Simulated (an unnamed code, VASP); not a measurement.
**Si54SeN71 (Se_N) in two plane-wave programs**

Wanted: the spread between two codes on one cell, functional and k mesh. The cell is taken from a series of runs on this material, whose earlier steps may have relaxed, scaled, displaced or heated it; both programs get it as it stands.

Method: plane waves, with VASP 6.6.1 beside it; PBEsol, in the unnamed code.

## (1) The structure

The cell holds 126 atoms: 54 Si, 71 N and 1 Se. Cell: a = 13.206 Å, b = 13.206 Å, c = 8.731 Å, α = 90.0°, β = 90.0°, γ = 120.0°. It derives from Si3N4 (Si3N4 (P6_3/m)). Nearest the centre at fractional (0.576, 0.453, 0.583): Se126 at 0.72 Å, Si35 at 1.94 Å, Si53 at 1.94 Å, Si32 at 2.53 Å, N84 at 2.88 Å, N107 at 2.88 Å, N80 at 2.94 Å, N99 at 2.94 Å. The cell carries charge +1.

## (2) VASP: single point, PBEsol, pair 1

With cell and atoms fixed, the geometry can't cause a difference; cores, projectors, grids and the points listed under the comparison can.

Lines of VASP's logs that name or quote its potential files are left out.

INCAR

```
SYSTEM = Si54SeN71
PREC = Accurate
ENCUT = 520
EDIFF = 1E-06
NELM = 120
ISMEAR = -1
SIGMA = 0.01
LREAL = Auto
ALGO = Normal
GGA = PS
NELECT = 576
NBANDS = 384
LORBIT = 11
LWAVE = .FALSE.
LCHARG = .FALSE.
ISIF = 2
ISYM = 0
LASPH = .TRUE.
GGA_COMPAT = .FALSE.
EFERMI = MIDGAP
KPAR = 4
```

POSCAR

```
Si54SeN71
1.0
   11.4366858822      6.6029736727      0.0000000000
  -11.4366858822      6.6029736727      0.0000000000
    0.0000000000      0.0000000000      8.7307673276
Si N Se
54 71 1
Direct
    0.0217124836      0.8100097927      0.2501983776
    0.3523630149      0.4726002829      0.2501417714
[... 9 atom lines left out ...]
    0.8667677570      0.5516292570      0.2476617043
[... 1 atom line left out ...]
    0.4510945302      0.3113923576      0.2501897072
[... 2 atom lines left out ...]
    0.6490955555      0.5256328220      0.0833815414
[... 2 atom lines left out ...]
    0.3512361046      0.4726692622      0.5833910070
    0.6863385643      0.1410849331      0.5833885394
[... 1 atom line left out ...]
    0.5455401419      0.6858478658      0.4166555695
    0.8789354814      0.3552724147      0.4169355071
[... 1 atom line left out ...]
    0.4717925893      0.1138927963      0.4140131059
    0.8092672626      0.7905426915      0.4167310053
    0.1800622248      0.2115909026      0.5833954882
[... 1 atom line left out ...]
    0.8639357773      0.5525287233      0.5833830146
[... 1 atom line left out ...]
    0.3929640041      0.2541421651      0.5833946495
[... 2 atom lines left out ...]
    0.6577317411      0.5359109923      0.3987459540
[... 2 atom lines left out ...]
    0.3523624183      0.4725995446      0.9166424961
[... 2 atom lines left out ...]
    0.5455401244      0.6858464183      0.7501034148
    0.8789340204      0.3552713058      0.7498155251
[... 1 atom line left out ...]
    0.4717923604      0.1138926602      0.7527478224
    0.8092669743      0.7905362822      0.7500304696
[... 2 atom lines left out ...]
    0.8667569305      0.5516230313      0.9191044130
[... 1 atom line left out ...]
    0.4510960541      0.3113939423      0.9166054203
[... 2 atom lines left out ...]
    0.6577248626      0.5359045129      0.7679976794
[... 2 atom lines left out ...]
    0.3316853385      0.3323915842      0.2515632335
[... 3 atom lines left out ...]
    0.6674241587      0.6654573848      0.0833686065
[... 7 atom lines left out ...]
    0.4557659277      0.2428197326      0.0833928053
[... 8 atom lines left out ...]
    0.5774167558      0.4507720492      0.2464893146
[... 1 atom line left out ...]
    0.0039025836      0.6708821793      0.5834054411
    0.3197423674      0.3287151190      0.5834233726
[... 3 atom lines left out ...]
    0.6680853956      0.6693917535      0.4158340390
    0.2124772184      0.4569424964      0.5833846513
    0.5459034324      0.1229639005      0.5833822279
    0.8818827134      0.7926294794      0.5833785337
[... 1 atom line left out ...]
    0.4249255019      0.5445606132      0.4176398169
[... 2 atom lines left out ...]
    0.4372668214      0.2249796538      0.4082517942
[... 1 atom line left out ...]
    0.2301748503      0.1056093453      0.5833766759
    0.5434937376      0.7564145473      0.5833849454
    0.8756674414      0.4267329374      0.5833814554
[... 2 atom lines left out ...]
    0.7976155755      0.5571931208      0.4119059617
[... 3 atom lines left out ...]
    0.3316860506      0.3323944419      0.9152798331
[... 3 atom lines left out ...]
    0.6680843169      0.6693883039      0.7508960114
[... 4 atom lines left out ...]
    0.4249341714      0.5445479799      0.7491450393
[... 2 atom lines left out ...]
    0.4372568987      0.2249740004      0.7585324953
[... 6 atom lines left out ...]
    0.7976138750      0.5572049336      0.7548548189
[... 1 atom line left out ...]
    0.5774236598      0.4507739203      0.9202605248
[... 1 atom line left out ...]
    0.5883300463      0.4057875723      0.5833726528
```

KPOINTS

```
Points of the shifted mesh
8
Reciprocal
 0.2500000000  0.2500000000  0.2500000000 1
 0.2500000000  0.2500000000  0.7500000000 1
 0.2500000000  0.7500000000  0.2500000000 1
 0.2500000000  0.7500000000  0.7500000000 1
 0.7500000000  0.2500000000  0.2500000000 1
 0.7500000000  0.2500000000  0.7500000000 1
 0.7500000000  0.7500000000  0.2500000000 1
 0.7500000000  0.7500000000  0.7500000000 1
```

Potentials, in the order of the species: Si, N and Se (PBE family, release 64).

On the command line:

```bash
mpirun -np 16 vasp_std
```

Numbers of over 12 decimals in the logs are rounded to 6 here.

What it wrote:

```text
[banner, memory and clock lines left out]
running   16 mpi-ranks, on    1 nodes
[...]
|                                                                             |
|           W    W    AA    RRRRR   N    N  II  N    N   GGGG   !!!           |
|           W    W   A  A   R    R  NN   N  II  NN   N  G    G  !!!           |
|           W    W  A    A  R    R  N N  N  II  N N  N  G       !!!           |
|           W WW W  AAAAAA  RRRRR   N  N N  II  N  N N  G  GGG   !            |
|           WW  WW  A    A  R   R   N   NN  II  N   NN  G    G                |
|           W    W  A    A  R    R  N    N  II  N    N   GGGG   !!!           |
|                                                                             |
|     For optimal performance we recommend to set                             |
|       NCORE = 2 up to number-of-cores-per-socket                            |
|     NCORE specifies how many cores store one orbital (NPAR=cpu/NCORE).      |
|     This setting can greatly improve the performance of VASP for DFT.       |
[...]
DAV:   5    -0.122314714927E+04   -0.15359E+00   -0.15330E+00  7552   0.196E+00BRMIX: very serious problems
 the old and the new charge density differ
 old charge density:   577.00000 new  576.00000
BRMIX: very serious problems
 the old and the new charge density differ
 old charge density:   577.00000 new  576.00000
BRMIX: very serious problems
 the old and the new charge density differ
 old charge density:   577.00000 new  576.00000
BRMIX: very serious problems
 the old and the new charge density differ
 old charge density:   577.00000 new  576.00000
    0.867E+01
DAV:   6    -0.108532931439E+04    0.13782E+03   -0.50983E+02  7176   0.309E+01    0.398E+01
DAV:   7    -0.108330644420E+04    0.20229E+01   -0.27244E+01  7568   0.743E+00    0.183E+01
DAV:   8    -0.108237911846E+04    0.92733E+00   -0.19422E+00  7344   0.239E+00    0.634E+00
DAV:   9    -0.108224328566E+04    0.13583E+00   -0.36667E-01  7584   0.107E+00    0.950E-01
[...]
DAV:  15    -0.108225982321E+04   -0.31310E-04   -0.27533E-05  6960   0.790E-03    0.104E-02
DAV:  16    -0.108225984373E+04   -0.20521E-04   -0.24954E-05  7040   0.693E-03    0.422E-03
DAV:  17    -0.108225984472E+04   -0.99001E-06   -0.17423E-06  5488   0.232E-03
   1 F= -.10822598E+04 E0= -.10822598E+04  d E =0.000000E+00
```

From OUTCAR (step 2):

```text
  FREE ENERGIE OF THE ION-ELECTRON SYSTEM (eV)
  ---------------------------------------------------
  free  energy   TOTEN  =     -1082.2598447191 eV

  energy  without entropy=    -1082.2598447191  energy(sigma->0) =    -1082.25984472
```

The cell is charged against a uniform background. The gap is read on the k-mesh alone, so it is an upper bound where the band edges lie off the mesh. The PAW data sets were made with PBE, which is usual practice but a small mismatch for other functionals.

## (3) the unnamed code: single point, PBEsol, pair 1

The unnamed code runs on its PAW soft_1 files.

The same cell, functional, mesh and smearing now go to the unnamed code.

input.yaml

```yaml
crystal:
  checkpoint: "../qp1.relax.run"
  host: checkpoint
total_charge: 1
basis:
  ecutwfc: 420
  xc_grid: 2
hamiltonian:
  xc: pbesol
  pseudopotentials: { kind: paw, paw: { folder: soft_1 }, xc_functional: pbe }
kpoints:
  mp_grid: { grid: [2, 2, 2], shift: [0.5, 0.5, 0.5] }
scf:
  occupations: { method: fermi_dirac, width: 0.01 }
  max_iter: 80
output:
  forces: true
  eigenvalues: true
  charged_corrections:
    epsilon: [4.29, 4.29, 4.37]
    static_epsilon: [8.29, 8.29, 8.25]
    defect_position: [0.576408, 0.453208, 0.583333]
  eigenstates: { localisation: true }
  populations: true
  band_densities: [{ bands: [v1, v1] }, { bands: [c1, c1] }]
  write_density: true
  write_potential: true
  volumetric_format: npy
  elf: true
checkpoint:
  read: "../qp1.relax.run"
  write: "../qp1.point.run"
  compress: false
  write_wavefunctions: false
  write_every: 100000
```

On the command line:

```bash
dft run input.yaml --threads 4 --pin off --max-ram 15073MiB --backend cpu --events-out ev --progress --plain --runs-dir out
```

What it wrote:

```text
crystal.checkpoint: the structure is that of <dir>, a `relax` run, at its step 12: its result, under pbesol at a charge of 1 e; 126 atoms read, 0 with a starting moment; crystal.structure_sha256 for this input is
Engine: dft, aarch64-unknown-linux-gnu
Pseudopotentials: kind: paw
Pseudopotential: Si, paw, valence charge 4, recommended cutoff 420 eV (normal), soft_1/Si.paw
Pseudopotential: N, paw, valence charge 5, recommended cutoff 420 eV (normal), soft_1/N.paw
Pseudopotential: Se, paw, valence charge 16, recommended cutoff 420 eV (normal), soft_1/Se.paw
Functional definition: PBEsol
  exchange = pbesol_x
  correlation = pbesol_c
Crystal: 126 atoms, lattice volume = 1318.628 Å³
Basis set: ecut = 420 eV, 25805 PW (Γ), exchange–correlation on 180×180×120 points (8 copies of the dense FFT grid, shifted against one another)
Bands: 419, of which v1, the nominal top of the filled ones, is band 293 counted from 1 (292 counted from 0)
Symmetry: 1 space group operations
Space group: P1 (ITA 1), of the structure as read, at distance tolerance 1.1e-4 Å
k-points: 4 of 8 (time reversal used)
Non-local potential: Si, projectors of the file, l = 0: 2, l = 1: 2, l = 2: 1
Non-local potential: N, projectors of the file, l = 0: 2, l = 1: 2, l = 2: 1
Non-local potential: Se, projectors of the file, l = 0: 2, l = 1: 2, l = 2: 3, l = 3: 1
PAW form: soft (Blöchl's): semilocal exchange-correlation on the pseudo side does not see the compensation charge
PAW frozen core: Si, regenerated for the run's functional, and the local potential with it (the file was generated under x = pbe(κ = 0.804, μ = 0.219515), c = pbe(β = 0.066725))
PAW frozen core: N, regenerated for the run's functional, and the local potential with it (the file was generated under x = pbe(κ = 0.804, μ = 0.219515), c = pbe(β = 0.066725))
PAW frozen core: Se, regenerated for the run's functional, and the local potential with it (the file was generated under x = pbe(κ = 0.804, μ = 0.219515), c = pbe(β = 0.066725))
PAW one-centre angular grid: Si, 110 points (default); XC on 64 Gauss nodes
PAW one-centre angular grid: N, 110 points (default); XC on 64 Gauss nodes
PAW one-centre angular grid: Se, 590 points (default); XC on 64 Gauss nodes
Initial density: read from a saved state, or passed on in memory by an earlier SCF of this step, an earlier step, the calling program or the single point that the run made first
Initial wavefunctions: pseudopotential atomic-orbital guess — the wavefunctions supplied were not used: k-point sampling differs
Functional: x = pbesol(κ = 0.804, μ = 0.123457), c = pbesol(β = 0.046)
iter 1 solved again at ethr=4.23e-8 eV; its pass at ethr=3.10e-3 eV (dr2=2.48e-4 eV) is discarded
SCF iter   1: F=—  HF=-66015.226304 eV  |F-HF|=—  |Δ(HF+E_count)|=         —  Δρ=3.01e-5  dr2=6.86e-6  ethr=4.23e-8  ⟨swp⟩=8.5  Hψ=15564  notcnv=0  defer=2
preconditioner: auto → Resta (q_TF=auto, 2.383 Å⁻¹)  ε∞=4.0  [insulator: Δε(μ)=4.323 eV  Ē_g=14.130 eV  σ=0.010 eV  W_gap=1.00  n_scr=282 (ndim 8)  ℏωp=24.5 eV  f_vac=0.033  D(μ)=0.00/eV (n_scr^D=0)  ε∞_Penn≈4.0]
SCF iter   2: F=—  HF=-66015.225535 eV  |F-HF|=—  |Δ(HF+E_count)|=   7.69e-4  Δρ=1.45e-5  dr2=1.37e-6  ethr=1.17e-9  ⟨swp⟩=2.5  Hψ=2980  notcnv=0
SCF iter   3: F=—  HF=-66015.225535 eV  |F-HF|=—  |Δ(HF+E_count)|=   1.68e-7  Δρ=3.68e-6  dr2=1.76e-7  ethr=2.33e-10  ⟨swp⟩=3.0  Hψ=2832  notcnv=0
SCF iter   4: F=-66015.225535 eV  HF=-66015.225535 eV  |F-HF|=1.42e-8  |Δ(HF+E_count)|=   2.31e-8  Δρ=1.02e-6  dr2=1.90e-8  ethr=1.71e-11  ⟨swp⟩=15.0  Hψ=11117  notcnv=0
SCF 1 converged in 4 iterations: F = -66015.225535 eV  dr2 = 1.90e-8
  greatest PAW one-centre occupation: 1.000 electrons in one spin orbital (limit 2), on the Se atom at site 82 (counted from 0), in its partial waves of l = 2
SCF converged after 4 iterations
Free energy (F): -66015.225535 eV
Harris-Foulkes:  -66015.225535 eV  (|F-HF|=1.42e-8)
Internal energy: -66015.225535 eV  (E = F + TS)
E sigma→0 (E₀):  -66015.225535 eV
Fermi energy:    10.297905 eV
--- Per-component energies (eV) ---
  E_band       = 179.497360
  E_kinetic    = 11936.747606
  E_local      = -20877.761335  (includes V_loc(G=0)·N_el)
  E_nonlocal   = 3283.893405
  E_hartree    = 7873.116580
  E_xc         = -7397.619231
  E_vxc        = -8144.400902  (∫ρ·V_xc dr)
  E_paw        = -37757.238772  (= ΣΔE_a)
  E_vpaw       = -1765.272037  (= ΣTr[D̂ρ^β])
  E_aug_tail   = 0.063273  (compensation charges beyond the density's cutoff)
  E_ewald      = -23081.134807
  E_core_change = 4.707745  (= ΣΔE_core)
  E_smearing   = -0.000000  (= −TS)
  E_closure    = 0.000000  (closes the sum)
  E_deformation_potential = 16.439081  (in the stress; not in F)
  Σ components = -66015.225535   (vs F -66015.225535, Δ=0.00e0)
--- Forces (eV/Å), atoms counted from 1 ---
  atom   1  Si    -0.00699488    -0.00260292     0.00167390
[...]
k-point 3: bands = [... 289 lower, 7.8670, 7.9293, 8.1003, 8.1389, 12.4618, 12.6239, 12.7929, 12.8520, ... 122 higher]
--- Löwdin populations: 126 sites ---
  site symbol       q [e]
     0     Si      2.6333
     1     Si      2.6407
     2     Si      2.6385
     3     Si      2.6386
     4     Si      2.6431
     5     Si      2.6376
     6     Si      2.6389
     7     Si      2.6348
     8     Si      2.6424
     9     Si      2.6377
    10     Si      2.6371
    11     Si      2.6409
    12     Si      2.6361
    13     Si      2.6368
    14     Si      2.6374
    15     Si      2.6348
    16     Si      2.6554
    17     Si      2.6362
    18      N      5.9095
    19      N      5.9049
    20      N      5.9078
    21      N      5.9075
    22      N      5.9069
    23      N      5.9031
[...]
118      N      5.8969
   119      N      5.8967
   120      N      5.8943
   121      N      5.9011
   122      N      5.9000
   123      N      5.9024
   124      N      5.8900
   125      N      5.9011
  spilling = 0.013878 (of n_electrons = 586.000000)
--- Band densities, each state counted as filled ---
  window                                       electrons  max residual (eV)  cut levels
  bands: [v1, v1]                               2.000000             2.3e-9           0
  bands: [c1, c1]                               2.000000             1.1e-4           0
```

It took 3.8 min on 4 threads of Arm Neoverse V1, shared host; peak memory 8.9 GiB.

The column dr2 measures how far the density is from self-consistency, as an energy; F and HF (Harris–Foulkes) agree once it is small.

## (4) Comparison

Known differences besides the potentials themselves: the cutoff is 420 eV in the unnamed code and 520 eV in VASP (PREC = Accurate, projectors in real space); the unnamed code makes its cores anew for this functional, VASP keeps those of its PBE data sets. Total energies have different zeros and are not compared.

Compared:

```
              quantity  unnamed  VASP  difference
gap on the k mesh (eV)   4.323  4.316      +0.006
```

The largest component of a force difference here is 33 meV/Å. A gap on the mesh is an upper bound, since the band edges may lie between its points. The cell carries a charge of +1 e against a uniform background, so its pressure also hangs on how the neutralising background is counted, and in a defect's cell a gap may be the spacing between its levels.

(Part 1 of 2 ends here.)

[Lines on the potential files, build, host, timing and source positions are cut from VASP's logs without a mark.]

[Logs are printed without paths, hosts, clocks, repeated set-up lines and the standing remarks that a program may print on its own settings, such as how far it seeks lower states.]

[Hosts, paths, dates, database ids (printed as entryN), source tags and the programs' standing remarks are cut or masked in the printed files.]

[VASP runs that did not converge can be left out without a line of their own.]
